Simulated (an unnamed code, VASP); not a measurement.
# BeS in two plane-wave programs

Aim: how closely do two programs agree when they are given the same cell, functional and k mesh? The cell is taken from a series of runs on this material, whose earlier steps may have relaxed, scaled, displaced or heated it; both programs get it as it stands.

Program: the unnamed code. Level of theory: plane waves, with VASP 6.6.1 beside it; PBE with D3(BJ). Results are calculated unless marked as measured.

## Step 1: The structure

It takes space group F-43m (No. 216, cubic). The conventional cell has a = 4.816 Å, b = 4.816 Å, c = 4.816 Å, α = 90.00°, β = 90.00°, γ = 90.00°. Be has 4 S at 2.09 Å nearest. Nearest to S lie 4 Be at 2.09 Å. Farther neighbours and most contacts between anions are not listed.

## Step 2: unnamed code: relaxation of cell and atoms, PBE with D3(BJ)

The unnamed code runs on its default PAW (the set named soft_2) files.

The relaxed volume is the usual yardstick between codes: in a stiff, nearly cubic crystal its relative difference is about their pressure difference at one cell divided by the bulk modulus.

input.yaml reads:

```yaml
crystal:
  lattice:
    - [0.0, 2.4077966045, 2.4077966045]
    - [2.4077966045, 0.0, 2.4077966045]
    - [2.4077966045, 2.4077966045, 0.0]
  atoms:
    - { symbol: Be, position: [0.0, 0.0, 0.0] }
    - { symbol: S, position: [0.25, 0.25, 0.25] }
kpoints:
  mp_grid: { grid: [8, 8, 8] }
hamiltonian:
  xc: pbe
  dispersion: d3bj
scf:
  occupations: { method: fixed }
output:
  forces: true
  stress: true
  eigenvalues: true
relax:
  adjacent_minimum: "off"
  f_tol: 0.001
  max_steps: 60
  cell: { stress_tol: 0.01 }
```

Launch:

```console
> dft run input.yaml --threads 4 --pin off --max-ram 8192MiB --backend cpu --events-out ev --progress --plain --runs-dir out
```

Numbers of over 12 decimals in the logs are rounded to 6 here.

Log:

```text
Engine: dft, aarch64-unknown-linux-gnu
Pseudopotentials: kind: paw
Pseudopotential: Be, paw, valence charge 2, recommended cutoff 420 eV (normal), Be.paw
Pseudopotential: S, paw, valence charge 6, recommended cutoff 420 eV (normal), S.paw
Functional definition: PBE
  parameter kappa = 0.804
  parameter beta = 0.066725
  exchange = pbe_x(kappa = kappa, mu = beta*pi^2/3)
  correlation = pbe_c(beta = beta)
Crystal: 2 atoms, lattice volume = 27.918 Å³
Basis set: ecut = 420 eV, 537 PW (Γ), exchange–correlation on 48×48×48 points (8 copies of the dense FFT grid, shifted against one another)
Bands: 8, of which v1, the nominal top of the filled ones, is band 4 counted from 1 (3 counted from 0)
Symmetry: 24 space group operations
Space group: F-43m (ITA 216), of the structure as read, at distance tolerance 3.0e-5 Å
k-points: 29 of 512 (time reversal used)
Non-local potential: Be, projectors of the file, l = 0: 2, l = 1: 2, l = 2: 1
Non-local potential: S, projectors of the file, l = 0: 2, l = 1: 2, l = 2: 2
PAW form: soft (Blöchl's): semilocal exchange-correlation on the pseudo side does not see the compensation charge
PAW one-centre angular grid: Be, 110 points (default); XC on 64 Gauss nodes
PAW one-centre angular grid: S, 110 points (default); XC on 64 Gauss nodes
Initial density: superposition of atomic densities (neutral atoms: chi_scale 0, normalization atom), corrected by the library's trained network
Initial wavefunctions: pseudopotential atomic-orbital guess
Functional: x = pbe(κ = 0.804, μ = 0.219515), c = pbe(β = 0.066725)
SCF iter   1: F=—  HF=-997.570483 eV  |F-HF|=—  |Δ(HF+E_count)|=         —  Δρ=8.63e-4  dr2=2.17e-4  ethr=1.77e-3  ⟨swp⟩=4.6  Hψ=1672  notcnv=0  defer=45
preconditioner: auto → none  [insulator: Δε(μ)=3.060 eV  Ē_g=12.921 eV  n_scr=0 (ndim 8)  ℏωp=19.9 eV  f_vac=0.000  ε∞_Penn≈3.4]
SCF iter   2: F=—  HF=-997.569900 eV  |F-HF|=—  |Δ(HF+E_count)|=   5.83e-4  Δρ=4.96e-4  dr2=6.71e-5  ethr=2.71e-6  ⟨swp⟩=2.3  Hψ=636  notcnv=0  defer=52
SCF iter   3: F=—  HF=-997.569935 eV  |F-HF|=—  |Δ(HF+E_count)|=   3.50e-5  Δρ=1.72e-4  dr2=3.91e-6  ethr=8.39e-7  ⟨swp⟩=2.1  Hψ=330  notcnv=0  defer=46
SCF iter   4: F=—  HF=-997.569962 eV  |F-HF|=—  |Δ(HF+E_count)|=   2.70e-5  Δρ=7.57e-5  dr2=1.07e-6  ethr=4.88e-8  ⟨swp⟩=2.5  Hψ=336  notcnv=0  defer=49
SCF iter   5: F=—  HF=-997.569969 eV  |F-HF|=—  |Δ(HF+E_count)|=   7.13e-6  Δρ=2.49e-5  dr2=1.92e-7  ethr=1.34e-8  ⟨swp⟩=2.7  Hψ=360  notcnv=0  defer=50
SCF iter   6: F=-997.569970 eV  HF=-997.569970 eV  |F-HF|=4.40e-9  |Δ(HF+E_count)|=   3.11e-7  Δρ=6.02e-6  dr2=1.29e-8  ethr=1.25e-9  ⟨swp⟩=6.9  Hψ=1382  notcnv=0
SCF 1 converged in 6 iterations: F = -997.569970 eV  dr2 = 1.29e-8
  greatest PAW one-centre occupation: 0.850 electrons in one spin orbital (limit 2), on the S atom at site 1 (counted from 0), in its partial waves of l = 0
relax step   1: F+E_penalty+E_count = -997.56996966 eV  Δ(F+E_penalty+E_count) = +0.000e0 eV  max|allowed force component| = 1.550e-16 eV/Å  Δτ_max = 0.0000 Å  P = +0.023 GPa  Ω = 27.918 Å³  (6 SCF iters, dr2 threshold 1.00e-7 eV, accepted)
[...]
relax step   2: F+E_penalty+E_count = -997.56996979 eV  Δ(F+E_penalty+E_count) = -1.241e-7 eV  max|allowed force component| = 5.667e-17 eV/Å  Δτ_max = 0.0000 Å  P = +0.010 GPa  Ω = 27.922 Å³  energy of the carried Pulay correction = -2.516e-7 eV  (3 SCF iters, dr2 threshold 1.34e-9 eV, accepted)
[...]
relax step   3: F+E_penalty+E_count = -997.56996979 eV  Δ(F+E_penalty+E_count) = -9.516e-11 eV  max|allowed force component| = 5.898e-17 eV/Å  Δτ_max = 0.0000 Å  P = +0.010 GPa  Ω = 27.922 Å³  stress off target by 9.84e-3 GPa  SCF on the basis re-selected at this cell (its energy is not comparable with the rows above)  (6 SCF iters)
basis re-selected at this cell: Δ(F+E_penalty+E_count) = -9.516e-11 eV, ΔP = -0.000 GPa vs the last step (what re-selecting the basis moved, of the pressure what is left beyond the Pulay correction that the steps carried, after the strain that the cell walked since its last selection, with what the two solves' SCF thresholds leave and, on support functions, any second-order correction that the steps lacked; it is no  [...]
SCF converged after 6 iterations
Free energy (F): -997.569970 eV
Harris-Foulkes:  -997.569970 eV  (|F-HF|=6.82e-13)
Internal energy: -997.569970 eV  (E = F + TS)
E sigma→0 (E₀):  -997.569970 eV
Fermi energy:    5.586999 eV
--- Per-component energies (eV) ---
  E_band       = 2.864672
  E_kinetic    = 129.037818
  E_local      = -113.284962  (includes V_loc(G=0)·N_el)
  E_nonlocal   = 32.877894
  E_hartree    = 34.931726
  E_xc         = -117.570858
  E_vxc        = -109.176638  (∫ρ·V_xc dr)
  E_paw        = -659.988549  (= ΣΔE_a)
  E_vpaw       = -6.452891  (= ΣTr[D̂ρ^β])
  E_aug_tail   = 0.000001  (compensation charges beyond the density's cutoff)
  E_ewald      = -302.956541
  E_disp       = -0.616498  (pairwise vdW)
  E_smearing   = -0.000000  (= −TS)
  E_closure    = -0.000000  (closes the sum)
  Σ components = -997.569970   (vs F -997.569970, Δ=0.00e0)
--- Forces (eV/Å), atoms counted from 1 ---
  atom   1  Be    -0.00000000    -0.00000000    -0.00000000
  atom   2  S     -0.00000000    -0.00000000    -0.00000000
  max |Σ_I F_I| component: 2.15e-16 eV/Å
--- Stress (GPa, compression-positive) ---
        0.009836      -0.000000      -0.000000
       -0.000000       0.009836       0.000000
       -0.000000       0.000000       0.009836
  P = ⅓ Tr σ = 0.0098 GPa (0.098 kbar)
--- Band table (eV; the first three rows and the last of 29) ---
  k-point 0: bands = ["-8.2492", "5.5870", "5.5870", "5.5870", "11.2282", "11.2282", "11.2282", "11.6561"]
  k-point 1: bands = ["-8.0669", "4.3615", "5.3808", "5.3808", "11.2269", "11.5930", "11.5930", "12.8972"]
  k-point 2: bands = ["-7.5631", "2.2120", "4.9716", "4.9716", "11.1934", "12.1443", "12.1443", "15.0152"]
  k-point 28: bands = ["-5.9579", "1.2513", "1.6077", "2.1399", "12.0635", "13.6410", "14.0965", "14.5209"]
--- Relaxed structure (2 steps of the walk, 2 accepted, 1 SCFs on fresh bases) ---
  F+E_penalty+E_count = -997.56996979 eV   max|allowed force component| = 5.898e-17 eV/Å   (the final SCF, on the basis selected at the relaxed cell)
  cell:  # Å, volume = 27.9220 Å³
    - [0, 2.407901, 2.407901]
    - [2.407901, 0, 2.407901]
    - [2.407901, 2.407901, 0]
  atoms:
    - { symbol: Be, position: [0, 0, 0] }
    - { symbol: S, position: [0.25, 0.25, 0.25] }
```

Elapsed: 0.88 s, on 4 threads of Arm Neoverse V2, shared host; peak memory 0.28 GiB.

## Step 3: VASP: relaxation of cell and atoms, PBE with D3(BJ)

The same cell, functional and mesh now go to VASP, with its own data sets.

Lines of VASP's logs that name or quote its potential files are left out.

INCAR reads:

```
SYSTEM = BeS
PREC = Accurate
ENCUT = 600
EDIFF = 1E-07
NELM = 120
ISMEAR = 0
SIGMA = 0.01
LREAL = .FALSE.
ALGO = Normal
GGA = PE
IVDW = 12
NBANDS = 10
LORBIT = 11
LWAVE = .FALSE.
LCHARG = .FALSE.
ISIF = 3
IBRION = 2
NSW = 80
EDIFFG = -0.005
LASPH = .TRUE.
GGA_COMPAT = .FALSE.
NELMIN = 4
EFERMI = MIDGAP
```

POSCAR reads:

```
BeS
1.0
    0.0000000000      2.4077970000      2.4077970000
    2.4077970000      0.0000000000      2.4077970000
    2.4077970000      2.4077970000      0.0000000000
Be S
1 1
Direct
    0.0000000000      0.0000000000      0.0000000000
    0.2499998962      0.2499998962      0.2499998962
```

KPOINTS reads:

```
Automatic mesh
0
Gamma
8 8 8
0 0 0
```

Potentials, in the order of the species: Be and S (PBE family, release 64).

Launch:

```console
> mpirun -np 1 vasp_std
```

Log:

```text
[banner, memory and clock lines left out]
running    1 mpi-ranks, on    1 nodes
 distrk:  each k-point on    1 cores,    1 groups
 distr:  one band on    1 cores,    1 groups

 POSCAR found type information on POSCAR BeS
 POSCAR found :  2 types and       2 ions
 LDA part: xc-table for (Slater+PW92), standard interpolation
 POSCAR, INCAR and KPOINTS ok, starting setup
 FFT: planning ... GRIDC
 FFT: planning ... GRID_SOFT
 FFT: planning ... GRID
 WAVECAR not read
 entering main loop
       N       E                     dE             d eps       ncg     rms          rms(c)
DAV:   1     0.234655793420E+02    0.23466E+02   -0.41071E+03   580   0.763E+02
DAV:   2    -0.901782678670E+01   -0.32483E+02   -0.31284E+02   818   0.130E+02
DAV:   3    -0.101804372955E+02   -0.11626E+01   -0.11603E+01   708   0.243E+01
DAV:   4    -0.101880205935E+02   -0.75833E-02   -0.75811E-02   792   0.231E+00
DAV:   5    -0.101880639881E+02   -0.43395E-04   -0.43393E-04   716   0.158E-01    0.583E+00
DAV:   6    -0.100447804233E+02    0.14328E+00   -0.12106E-01   664   0.183E+00    0.396E+00
DAV:   7    -0.999991991169E+01    0.44861E-01   -0.13223E-01   706   0.207E+00    0.972E-01
DAV:   8    -0.100010384817E+02   -0.11186E-02   -0.67318E-03   752   0.460E-01    0.154E-01
DAV:   9    -0.100011288630E+02   -0.90381E-04   -0.50065E-04   726   0.152E-01    0.299E-02
DAV:  10    -0.100011589149E+02   -0.30052E-04   -0.63901E-05   702   0.468E-02    0.947E-03
DAV:  11    -0.100011647843E+02   -0.58693E-05   -0.15684E-05   696   0.227E-02    0.778E-03
DAV:  12    -0.100011650096E+02   -0.22538E-06   -0.39903E-07   704   0.472E-03    0.314E-03
DAV:  13    -0.100011651707E+02   -0.16105E-06   -0.14713E-07   634   0.206E-03    0.329E-03
DAV:  14    -0.100011651143E+02    0.56366E-07   -0.12684E-08   354   0.610E-04
   1 F= -.10617631E+02 E0= -.10617631E+02  d E =-.106176E+02
 curvature:   0.00 expect dE= 0.000E+00 dE for cont linesearch  0.000E+00
 trial: gam= 0.00000 g(F)=  0.255E-40 g(S)=  0.794E-05 ort = 0.000E+00 (trialstep = 0.100E+01)
 search vector abs. value=  0.794E-05
 bond charge predicted
       N       E                     dE             d eps       ncg     rms          rms(c)
DAV:   1    -0.100016735456E+02   -0.50837E-03   -0.29663E-04   614   0.978E-02    0.317E-02
DAV:   2    -0.100016608080E+02    0.12738E-04   -0.31954E-05   664   0.290E-02    0.119E-02
DAV:   3    -0.100016588927E+02    0.19152E-05   -0.84444E-06   696   0.146E-02    0.730E-03
DAV:   4    -0.100016586786E+02    0.21415E-06   -0.10839E-07   456   0.239E-03    0.587E-03
DAV:   5    -0.100016580855E+02    0.59312E-06   -0.10172E-07   314   0.197E-03    0.638E-04
DAV:   6    -0.100016581167E+02   -0.31190E-07   -0.65891E-09   300   0.818E-04
   2 F= -.10617633E+02 E0= -.10617633E+02  d E =-.248702E-05
 trial-energy change:   -0.000002  1 .order   -0.000003   -0.000008    0.000002
 step:   0.7457(harm=  0.8084)  dis= 0.00000  next Energy=   -10.617633 (dE=-0.274E-05)
 reached required accuracy - stopping structural energy minimisation
```

Parts of OUTCAR (step 3):

```text
ion  position               nearest neighbor table
   1  0.000  0.000  0.000-   2 2.09   2 2.09   2 2.09   2 2.09
   2  0.250  0.250  0.250-   1 2.09   1 2.09   1 2.09   1 2.09

  LATTYP: Found a face centered cubic cell.
 ALAT       =     4.8155940000

 Subroutine GETGRP returns: Found 24 space group operations
 (whereof 24 operations were pure point group operations)

The static configuration has the point symmetry T_d .

 Found     29 irreducible k-points:

   k-points           NKPTS =     29   k-points in BZ     NKDIM =     29   number of bands    NBANDS=     10

   dimension x,y,z NGX =    28 NGY =   28 NGZ =   28
   dimension x,y,z NGXF=    56 NGYF=   56 NGZF=   56

   ENCUT  =  600.0 eV  44.10 Ry    6.64 a.u.   6.80  6.80  6.80*2*pi/ulx,y,z

   NELECT =       8.0000    total number of electrons

 k-points in reciprocal lattice and weights: Automatic mesh
   0.00000000  0.00000000  0.00000000       0.002
   0.12500000  0.00000000  0.00000000       0.016
   0.25000000  0.00000000  0.00000000       0.016
   0.37500000  0.00000000  0.00000000       0.016
   0.50000000  0.00000000  0.00000000       0.008
   0.12500000  0.12500000  0.00000000       0.012
   0.25000000  0.12500000  0.00000000       0.047
   0.37500000  0.12500000  0.00000000       0.047
   0.50000000  0.12500000  0.00000000       0.047
[...]
-0.37500000  0.50000000  0.12500000       0.023
  -0.25000000  0.50000000  0.25000000       0.012

 Edisp (eV)   -0.61647

 average (electrostatic) potential at core
       1 -34.1911       2 -85.9916

 E-fermi :   5.9222

 k-point     1 :       0.0000    0.0000    0.0000
  band No.  band energies     occupation
      1      -9.4426      2.00000
      2       4.3904      2.00000
      3       4.3904      2.00000
      4       4.3904      2.00000
      5      10.0504      0.00000
      6      10.0504      0.00000
      7      10.0504      0.00000
      8      10.4529      0.00000
      9      17.2438      0.00000
    ...

 k-point     2 :       0.1250    0.0000    0.0000
  band No.  band energies     occupation
      1      -9.2603      2.00000
      2       3.1649      2.00000
      3       4.1843      2.00000
      4       4.1843      2.00000
      5      10.0432      0.00000
      6      10.4165      0.00000
      7      10.4165      0.00000
      8      11.7022      0.00000
      9      16.5450      0.00000
    ...

 k-point     3 :       0.2500    0.0000    0.0000
  band No.  band energies     occupation
      1      -8.7567      2.00000
      2       1.0164      2.00000
      3       3.7753      2.00000
      4       3.7753      2.00000
      5      10.0090      0.00000
      6      10.9703      0.00000
      7      10.9703      0.00000
      8      13.8233      0.00000
      9      16.3087      0.00000
    ...

 Edisp (eV)   -0.61597

  Total      -0.00248    -0.00248    -0.00248     0.00000    -0.00000    -0.00000
  in kB      -0.14233    -0.14233    -0.14233     0.00000    -0.00000    -0.00000
  external pressure =       -0.14 kB  Pullay stress =        0.00 kB

  energy-cutoff  :      600.00
  volume of cell :       27.94
      direct lattice vectors                 reciprocal lattice vectors
     0.000000000  2.408405294  2.408405294    -0.207606253  0.207606253  0.207606253
     2.408405294  0.000000000  2.408405294     0.207606253 -0.207606253  0.207606253
     2.408405294  2.408405294 -0.000000000     0.207606253  0.207606253 -0.207606253

 POSITION                                       TOTAL-FORCE (eV/Angst)
 -----------------------------------------------------------------------------------
      2.40841      2.40841      4.81681        -0.000000     -0.000000     -0.000000
      1.20420      1.20420      1.20420         0.000000      0.000000      0.000000
 -----------------------------------------------------------------------------------
    total drift:                                0.000270      0.000270      0.000270

  FREE ENERGIE OF THE ION-ELECTRON SYSTEM (eV)
  ---------------------------------------------------
  free  energy   TOTEN  =       -10.6176330687 eV

  energy  without entropy=      -10.6176330687  energy(sigma->0) =      -10.61763307

 reached required accuracy - stopping structural energy minimisation

 total charge
# of ion       s       p       d       tot
------------------------------------------
    1        0.395   0.674   0.000   1.069
    2        1.305   2.543   0.000   3.848
--------------------------------------------------
tot          1.700   3.217   0.000   4.918

[... 3 further parts left out ...]
```

## Step 4: Comparison

Known differences besides the potentials themselves: fixed occupations in the unnamed code, narrow Gaussian smearing in VASP; the cutoff is 420 eV in the unnamed code and 600 eV in VASP; the unnamed code adds a Pulay correction to the stress that steers its cell, VASP none. Total energies have different zeros and are not compared.

The two programs side by side:

```csv
quantity,unnamed code,VASP,difference
volume (Å³),27.92,27.94,-0.06 %
"edge a after relaxation, in the typed setting (Å)",3.405,3.406,-0.02 %
```

## Step 5: Results

```
difference in volume (relaxation of cell and atoms, PBE with D3(BJ)) : -0.063 %
```

In words: The difference in volume is -0.063 % (relaxation of cell and atoms, PBE with D3(BJ)), within the 1.2 % picked in this series as the mark of a large difference, as far as the stopping tolerances let one tell. 1 further pair of this series is not shown here. Such differences can come from data sets, numerical settings and the points named under the comparisons, not from the functional's error against experiment.

[Lines on the potential files, build, host, timing and source positions are cut from VASP's logs without a mark.]

[Logs are printed without paths, hosts, clocks, repeated set-up lines and the standing remarks that a program may print on its own settings, such as how far it seeks lower states.]

[Hosts, paths, dates, database ids (printed as entryN), source tags and the programs' standing remarks are cut or masked in the printed files.]

[VASP runs that did not converge can be left out without a line of their own.]
